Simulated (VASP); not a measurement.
Wanted: the native input for a VASP 6.6.1 run.

```yaml
Task: relaxation of the atoms
Functional: RPBE
Potentials_or_basis: VASP PAW PBE potentials, release 64 (Au, Ag)
Cutoff: 520 eV
k_mesh: 7 × 7 × 1
Occupations: fermi-dirac, width 0.05 eV
Spin: no spin polarisation
Dipole_correction: yes
Atoms_held_fixed_from_0: "[0, 4, 1]"
Further_INCAR_settings: ALGO = Fast; EDIFF = 1e-07; IBRION = 2; EDIFFG = -0.02; NSW = 40
```

The structure of Ag3Au4 lies in POSCAR:

```
Ag3Au4
1.0
    2.9151757342      0.0000000000      0.0000000000
   -1.4575878671      2.5246162423      0.0000000000
    0.0000000000      0.0000000000     29.1919232349
Au Ag
4 3
Selective dynamics
Direct
    0.3333333333      0.6666666667      0.2569203796  F F F
    0.0000000000      0.0000000000      0.4189734599  F F F
    0.6666666667      0.3333333333      0.5810265401  T T T
    0.3333333334      0.6666666667      0.7430796204  T T T
    0.6666666667      0.3333333333      0.3379469198  F F F
    0.3333333334      0.6666666667      0.5000000000  T T T
    0.0000000000      0.0000000000      0.6620530802  T T T
```

One way to write it, as run:

INCAR

```
SYSTEM = Ag3Au4
ALGO     = Fast           ! electronic algorithm
DIPOL    = 0.5 0.5 0.500
EDIFF    = 1E-7           ! SCF threshold, eV
EDIFFG   = -0.02          ! ionic threshold
ENCUT    = 520            ! plane-wave cutoff, eV
GGA      = RP             ! functional
IBRION   = 2              ! ionic algorithm
IDIPOL   = 3            
ISIF     = 2              ! what is computed and relaxed
ISMEAR   = -1             ! smearing method
LASPH    = .True.         ! aspherical terms in the spheres
LCHARG   = .False.        ! write CHGCAR
LDIPOL   = .True.       
LREAL    = .False.        ! projectors in reciprocal space
LWAVE    = .False.        ! write WAVECAR
NELM     = 60             ! most SCF steps
NSW      = 40             ! ionic steps
PREC     = Accurate       ! precision mode
SIGMA    = 0.05           ! smearing width, eV
```

KPOINTS

```
k-points
0
Gamma
  7 7 1
  0 0 0
```

Potentials or basis: VASP PAW PBE potentials, release 64 (Au, Ag).

Launch:

```bash
$ cat potpaw_PBE.64/Au/POTCAR potpaw_PBE.64/Ag/POTCAR > POTCAR
$ mpirun -np 1 vasp_std > vasp.out
```

It gave:

The energy gained by relaxing is 6.6 meV/atom and the ionic steps are 12. The band gap on the k mesh is none (metal or under the smearing width).

Wall time 9.5 min on 1 thread of Intel(R) Xeon(R) 6975P-C (Granite Rapids) (shared host), peak memory 0.44 GiB.
